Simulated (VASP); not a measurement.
# YS in VASP: further runs

Runs on YS. Level: PBEsol. Tasks: single point.

All numbers are computed with VASP 6.6.1; they aren't measurements. Logs are shortened: lines on timing, memory, paths and dates and some standing lists are left out, and cuts for length are marked.

### 1 The cell of the first run

Symmetry: Fm-3m, No. 225, cubic system. Conventional cell: a = 5.595 Å, b = 5.595 Å, c = 5.595 Å, α = 90.00°, β = 90.00°, γ = 90.00°. Within 3.7 Å of Y (site symmetry m-3m) lie 6 S at 2.80 Å. Within 3.7 Å of S (site symmetry m-3m) lie 6 Y at 2.80 Å.

### 2 Single point, PBEsol

INCAR reads:

```
SYSTEM = YS
ALGO = Normal ; EDIFF = 1E-6
ENCUT = 500 ; GGA = PS
GGA_COMPAT = .FALSE. ; ISIF = 2
ISMEAR = 0 ; LASPH = .TRUE.
LCHARG = .FALSE. ; LREAL = .FALSE.
LWAVE = .FALSE. ; NBANDS = 16
NELM = 120 ; PREC = Accurate
SIGMA = 0.02
```

KPOINTS reads:

```
k-points
0
G
  12 12 12
  0 0 0
```

POSCAR reads:

```
YS
1.0
    0.0000000000      2.7974607202      2.7974607202
    2.7974607202      0.0000000000      2.7974607202
    2.7974607202      2.7974607202      0.0000000000
Y S
1 1
Direct
    0.5000000000      0.5000000000      0.5000000000
    0.0000000000      0.0000000000      0.0000000000
```

Potentials or basis: VASP PAW PBE potentials, release 64 (Y_sv, S).

Started as:

```console
> cat potpaw_PBE.64/Y_sv/POTCAR potpaw_PBE.64/S/POTCAR > POTCAR
> mpirun -np 1 vasp_std > vasp.out
```

OUTCAR:

```text
SYSTEM = YS
   EDIFF = 1E-6
   ENCUT = 500
   GGA = PS
   ISIF = 2
   ISMEAR = 0
   LASPH = .TRUE.
   LREAL = .FALSE.
   NELM = 120
   PREC = Accurate

 ion  position               nearest neighbor table
   1  0.500  0.500  0.500-   2 2.80   2 2.80   2 2.80   2 2.80   2 2.80   2 2.80
   2  0.000  0.000  0.000-   1 2.80   1 2.80   1 2.80   1 2.80   1 2.80   1 2.80

  LATTYP: Found a face centered cubic cell.
 ALAT       =     5.5949214404

  Lattice vectors:

 A1 = (   0.0000000000,   2.7974607202,   2.7974607202)
 A2 = (   2.7974607202,   0.0000000000,   2.7974607202)
 A3 = (   2.7974607202,   2.7974607202,   0.0000000000)

Analysis of symmetry for initial positions (statically):
=====================================================================
 Subroutine PRICEL returns:
 Original cell was already a primitive cell.

 Routine SETGRP: Setting up the symmetry group for a
 face centered cubic supercell.

 Subroutine GETGRP returns: Found 48 space group operations
 (whereof 48 operations were pure point group operations)
 out of a pool of 48 trial point group operations.

The static configuration has the point symmetry O_h .

Analysis of symmetry for dynamics (positions and initial velocities):
=====================================================================
 Subroutine PRICEL returns:
 Original cell was already a primitive cell.

 Routine SETGRP: Setting up the symmetry group for a
 face centered cubic supercell.

 Subroutine GETGRP returns: Found 48 space group operations
 (whereof 48 operations were pure point group operations)
 out of a pool of 48 trial point group operations.

The dynamic configuration has the point symmetry O_h .

 Subroutine INISYM returns: Found 48 space group operations
 (whereof 48 operations are pure point group operations),
 and found     1 'primitive' translations

----------------------------------------------------------------------------------------

                                     Primitive cell

  volume of cell :      43.7847

  direct lattice vectors                    reciprocal lattice vectors
     0.000000000  2.797460720  2.797460720    -0.178733519  0.178733519  0.178733519
     2.797460720  0.000000000  2.797460720     0.178733519 -0.178733519  0.178733519
     2.797460720  2.797460720  0.000000000     0.178733519  0.178733519 -0.178733519

  length of vectors
     3.956206891  3.956206891  3.956206891     0.309575537  0.309575537  0.309575537

  position of ions in fractional coordinates (direct lattice)
     0.500000000  0.500000000  0.500000000
     0.000000000  0.000000000  0.000000000

  ion indices of the primitive-cell ions
   primitive index   ion index
                 1           1
                 2           2

----------------------------------------------------------------------------------------

 KPOINTS: k-points

Automatic generation of k-mesh.
 Grid dimensions read from file:
 generate k-points for:   12   12   12

 Generating k-lattice:

  Cartesian coordinates                     Fractional coordinates (reciprocal lattice)
    -0.014894460  0.014894460  0.014894460     0.083333333  0.000000000  0.000000000
     0.014894460 -0.014894460  0.014894460     0.000000000  0.083333333  0.000000000
     0.014894460  0.014894460 -0.014894460     0.000000000  0.000000000  0.083333333

  Length of vectors
     0.025797961  0.025797961  0.025797961

  Shift w.r.t. Gamma in fractional coordinates (k-lattice)
     0.000000000  0.000000000  0.000000000

 Subroutine IBZKPT returns following result:
 ===========================================

 Found     72 irreducible k-points:

 Following reciprocal coordinates:
            Coordinates               Weight
  0.000000  0.000000  0.000000      1.000000
  0.083333  0.000000  0.000000      8.000000
  0.166667  0.000000  0.000000      8.000000
  0.250000  0.000000  0.000000      8.000000
  0.333333  0.000000  0.000000      8.000000
  0.416667  0.000000  0.000000      8.000000
[... 16 lines left out ...]
  0.500000  0.166667  0.000000     24.000000
 -0.416667  0.166667  0.000000     24.000000
 [... further k-points ...]
   k-points           NKPTS =     72   k-points in BZ     NKDIM =     72   number of bands    NBANDS=     16
   number of dos      NEDOS =    301   number of ions     NIONS =      2
   total plane-waves  NPLWV =  27000
   dimension x,y,z NGX =    30 NGY =   30 NGZ =   30
   dimension x,y,z NGXF=    60 NGYF=   60 NGZF=   60
   ions per type =               1   1
   NGX,Y,Z   is equivalent  to a cutoff of  12.61, 12.61, 12.61 a.u.
   NGXF,Y,Z  is equivalent  to a cutoff of  25.21, 25.21, 25.21 a.u.
 SYSTEM =  YS
   PREC   = accura    normal or accurate (medium, high low for compatibility)
   ISTART =      0    job   : 0-new  1-cont  2-samecut
   ICHARG =      2    charge: 1-file 2-atom 10-const
   ISPIN  =      1    spin polarized calculation?
   LNONCOLLINEAR =      F non collinear calculations
   LSORBIT =      F    spin-orbit coupling
   LASPH  =      T    aspherical Exc in radial PAW
   ENCUT  =  500.0 eV  36.75 Ry    6.06 a.u.   7.21  7.21  7.21*2*pi/ulx,y,z
   NELM   =    120;   NELMIN=  2; NELMDL= -5     # of ELM steps
   EDIFF  = 0.1E-05   stopping-criterion for ELM
   LREAL  =      F    real-space projection
   EDIFFG = 0.1E-04   stopping-criterion for IOM
   NSW    =      0    number of steps for IOM
   IBRION =     -1    ionic relax: 0-MD 1-quasi-New 2-CG
   NFREE  =      0    steps in history (QN), initial steepest desc. (CG)
   ISIF   =      2    stress and relaxation
   ISYM   =      2    0-nonsym 1-usesym 2-fastsym
   POTIM  = 0.5000    time-step for ionic-motion
   TEBEG  =    0.0;   TEEND  =   0.0 temperature during run
   PSTRESS=    0.0 pullay stress
   NELECT =      17.0000    total number of electrons
   NUPDOWN=      -1.0000    fix difference up-down
   EMIN   =  10.00;   EMAX   =-10.00  energy-range for DOS
   EFERMI =   0.00;   METHOD = LEGACY
   ISMEAR =     0;   SIGMA  =   0.02  broadening in eV -4-tet -1-fermi 0-gaus
   EFERMI_NEDOS =   21; number of points for ismear=-14 and -15
   IALGO  =     38    algorithm
   IMIX   =      4    mixing-type and parameters
     AMIX     =   0.40;   BMIX     =  1.00
     AMIX_MAG =   1.60;   BMIX_MAG =  1.00
  volume/ion in A,a.u.               =      21.89       147.74
  Fermi-wavevector in a.u.,A,eV,Ry     =   1.194310  2.256919 19.407035  1.426377
  Thomas-Fermi vector in A             =   2.330303
   LORBIT       =      0    0 simple, 1 ext, 2 COOP (PROOUT), +10 PAW based schemes
   GGA     = PS    functional components
   LHFCALC =     F    Hartree Fock is set to
   AEXX    =    0.0000 exact exchange contribution
   IVDW    =     0    specifies the selected vdW correction
   LEPSILON=     F    determine dielectric tensor
   LRPA    =     F    only Hartree local field effects (RPA)
 non-spin polarized calculation
 Gauss-broadening in eV      SIGMA  =   0.02
  energy-cutoff  :      500.00
  volume of cell :       43.78
 maximum number of plane-waves:      1139
 NGX is ok and might be reduce to    30
   NGX = 15   NGY = 15   NGZ = 15

 number of electron      16.9999999 magnetization

 Free energy of the ion-electron system (eV)
  ---------------------------------------------------
  ext. energy  EPLUGINS =         0.00000000
  ---------------------------------------------------
  free energy    TOTEN  =       -15.41194618 eV

  energy without entropy =      -15.41180561  energy(sigma->0) =      -15.41187589

 E-fermi :   6.3564     XC(G=0): -10.4209

 val. band max:        6.3551816807   @ k =  -0.0833   0.0833   0.0000
 cond. band min:       6.3873274541   @ k =  -0.1667   0.2500   0.0833
 fundamental gap:      0.0321457734
 Fermi energy:         6.3563805426

 k-point     1 :       0.0000    0.0000    0.0000
  band No.  band energies     occupation
      1     -37.1505      2.00000
      2     -17.1028      2.00000
      3     -17.1028      2.00000
      4     -17.1028      2.00000
      5      -8.6049      2.00000
      6       2.8954      2.00000
[... 8 lines left out ...]
     15      12.9773      0.00000
     16      18.3649      0.00000

 k-point     2 :       0.0833    0.0000    0.0000
  band No.  band energies     occupation
      1     -37.1490      2.00000
      2     -17.1277      2.00000
      3     -17.1047      2.00000
      4     -17.1047      2.00000
      5      -8.5358      2.00000
      6       2.5068      2.00000
[... 8 lines left out ...]
     15      13.2809      0.00000
     16      17.6797      0.00000

 k-point     3 :       0.1667    0.0000    0.0000
  band No.  band energies     occupation
      1     -37.1450      2.00000
      2     -17.1943      2.00000
      3     -17.1097      2.00000
      4     -17.1097      2.00000
      5      -8.3435      2.00000
      6       1.6790      2.00000
[... 8 lines left out ...]
     15      13.9969      0.00000
     16      16.5243      0.00000

 k-point     4 :       0.2500    0.0000    0.0000
  band No.  band energies     occupation
      1     -37.1394      2.00000
      2     -17.2827      2.00000
      3     -17.1165      2.00000
      4     -17.1165      2.00000
      5      -8.0703      2.00000
      6       0.8006      2.00000
[... 8 lines left out ...]
     15      14.1067      0.00000
     16      15.5904      0.00000
[... 324 lines left out ...]
 k-point    22 :       0.4167    0.1667    0.0000
  band No.  band energies     occupation
      1     -37.1295      2.00000
      2     -17.3688      2.00000
      3     -17.1594      2.00000
      4     -17.1512      2.00000
      5      -7.7474      2.00000
      6       0.0565      2.00000
[... 8 lines left out ...]
     15      12.7288      0.00000
     16      13.7630      0.00000

 k-point    23 :       0.5000    0.1667    0.0000
  band No.  band energies     occupation
      1     -37.1266      2.00000
      2     -17.4052      2.00000
      3     -17.1738      2.00000
      4     -17.1488      2.00000
      5      -7.6095      2.00000
      6      -0.1791      2.00000
[... 8 lines left out ...]
     15      12.2495      0.00000
     16      13.4686      0.00000

 k-point    24 :      -0.4167    0.1667    0.0000
  band No.  band energies     occupation
      1     -37.1263      2.00000
      2     -17.4100      2.00000
      3     -17.1844      2.00000
      4     -17.1412      2.00000
      5      -7.5723      2.00000
      6      -0.2559      2.00000
[... 8 lines left out ...]
     15      13.0184      0.00000
     16      13.4561      0.00000

 [... further k-points ...]
[... 5 lines left out ...]
  --------------------------------------------------------------------------------------
  -------------------------------------------------------------------------------------
  Total       -1.8066676     -1.8066676     -1.8066676      0.0000000      0.0000000      0.0000000
  in kB      -66.1099540    -66.1099540    -66.1099540      0.0000000      0.0000000      0.0000000
  external PRESSURE =     -66.1099540 kB  Pullay stress =       0.0000000 kB

 VOLUME and BASIS-vectors are now :
 -----------------------------------------------------------------------------
  energy-cutoff  :      500.00
  volume of cell :       43.78
      direct lattice vectors                 reciprocal lattice vectors
     0.000000000  2.797460720  2.797460720    -0.178733519  0.178733519  0.178733519
     2.797460720  0.000000000  2.797460720     0.178733519 -0.178733519  0.178733519
     2.797460720  2.797460720  0.000000000     0.178733519  0.178733519 -0.178733519

 POSITION                                       TOTAL-FORCE (eV/Angst)
 -----------------------------------------------------------------------------------
      2.79746      2.79746      2.79746        -0.000000     -0.000000     -0.000000
      0.00000      0.00000      0.00000         0.000000      0.000000      0.000000
 -----------------------------------------------------------------------------------
    total drift:                                0.000000     -0.000000      0.000000

  FREE ENERGIE OF THE ION-ELECTRON SYSTEM (eV)
  ---------------------------------------------------
  free  energy   TOTEN  =       -15.4119461756 eV

  energy  without entropy=      -15.4118056130  energy(sigma->0) =      -15.41187589
```

It took 38 s on 1 thread of Intel Xeon (Emerald Rapids), shared host; peak memory 0.22 GiB.

What came out:

- Free energy: -15.4119 eV
- Pressure: -6.6 GPa
- Band gap on the k mesh: zero (an odd number of electrons rules out a gap without spin polarisation)

Levels at points of the mesh, in eV from the Fermi level:
```tsv
k point	band 5	band 6	band 7	band 8	band 9	band 10	band 11	band 12	band 13	band 14
(0.00, 0.00, 0.00)	-14.96	-3.46	-3.46	-3.46	-0.20	-0.20	-0.20	0.59	0.59	0.77
(0.50, 0.00, 0.00)	-13.83	-6.98	-5.16	-5.16	1.83	2.42	2.54	2.54	5.69	5.69
(0.50, 0.50, 0.00)	-14.36	-5.54	-4.16	-4.16	-2.24	1.75	2.76	3.50	3.50	3.64
```

Caveat: the cell stands under tension; the PAW data sets were made with another functional, which shifts forces and pressure a little; an odd number of electrons without spin polarisation forces a metal; a magnetic or distorted state may lie lower.

[end of part 1 of 3]

The gap in the log of VASP goes by the Fermi energy; the results here count the filled bands.